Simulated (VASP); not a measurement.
Input of a VASP 6.6.1 run:

The input POSCAR:

```
FeCu
1.0
    1.4382720000     -1.9879340000      0.0000000000
    1.4382720000      1.9879340000      0.0000000000
    0.0000000000      0.0000000000      4.1381350000
Cu Fe
1 1
Direct
    0.5000000000      0.5000000000      0.5000000000
    0.0000000000      0.0000000000      0.0000000000
```

Contents of INCAR.step1:

```
ALGO = Normal
EDIFF = 1E-6
ENCUT = 600
GGA = PE
ISIF = 2
ISMEAR = -1
ISPIN = 2
LASPH = T
LCHARG = T
LMAXMIX = 4
LORBIT = 11
LREAL = F
LWAVE = F
MAGMOM = 0.6 3
NELM = 120
PREC = Accurate
SIGMA = 0.05
```

KPOINTS.step1

```
k-points
0
Gamma
  8 8 5
```

INCAR.step2

```
ALGO = Normal
EDIFF = 1E-6
ENCUT = 600
GGA = PE
ICHARG = 11
ISIF = 2
ISMEAR = 0
ISPIN = 2
LASPH = T
LCHARG = F
LMAXMIX = 4
LORBIT = 11
LREAL = F
LWAVE = F
MAGMOM = 0.6 3
NELM = 120
PREC = Accurate
SIGMA = 0.05
```

File KPOINTS.step2:

```
path GXSRAZGYX1A1TY,ZT
10
line-mode
reciprocal
 0.0000000000  0.0000000000  0.0000000000  G
 0.3808633811  0.3808633811  0.0000000000  X

 0.3808633811  0.3808633811  0.0000000000  X
 0.0000000000  0.5000000000  0.0000000000  S

 0.0000000000  0.5000000000  0.0000000000  S
 0.0000000000  0.5000000000  0.5000000000  R

 0.0000000000  0.5000000000  0.5000000000  R
 0.3808633811  0.3808633811  0.5000000000  A

 0.3808633811  0.3808633811  0.5000000000  A
 0.0000000000  0.0000000000  0.5000000000  Z

 0.0000000000  0.0000000000  0.5000000000  Z
 0.0000000000  0.0000000000  0.0000000000  G

 0.0000000000  0.0000000000  0.0000000000  G
-0.5000000000  0.5000000000  0.0000000000  Y

-0.5000000000  0.5000000000  0.0000000000  Y
-0.3808633811  0.6191366189  0.0000000000  X1

-0.3808633811  0.6191366189  0.0000000000  X1
-0.3808633811  0.6191366189  0.5000000000  A1

-0.3808633811  0.6191366189  0.5000000000  A1
-0.5000000000  0.5000000000  0.5000000000  T

-0.5000000000  0.5000000000  0.5000000000  T
-0.5000000000  0.5000000000  0.0000000000  Y

 0.0000000000  0.0000000000  0.5000000000  Z
-0.5000000000  0.5000000000  0.5000000000  T
```

Potentials or basis: VASP PAW PBE potentials, release 64 (Cu, Fe).

Command:

```sh
$ cat potpaw_PBE.64/Cu/POTCAR potpaw_PBE.64/Fe/POTCAR > POTCAR
$ cp INCAR.step1 INCAR
$ cp KPOINTS.step1 KPOINTS
$ mpirun -np 1 vasp_std > vasp.out
$ cp INCAR.step2 INCAR
$ cp KPOINTS.step2 KPOINTS
$ mpirun -np 1 vasp_std > vasp.out
```

(1) Predict the band gap along the path.

(2) What does it give for the net moment?

Results:

(1) none (metal or under the smearing width).

(2) 2.58 μB per cell.

The PBE band structure behind this (2 atoms in its input) needed 95 s of wall time on one MPI rank of Intel Xeon Platinum 8488C (Sapphire Rapids). The host was shared with other jobs, which can slow a run.
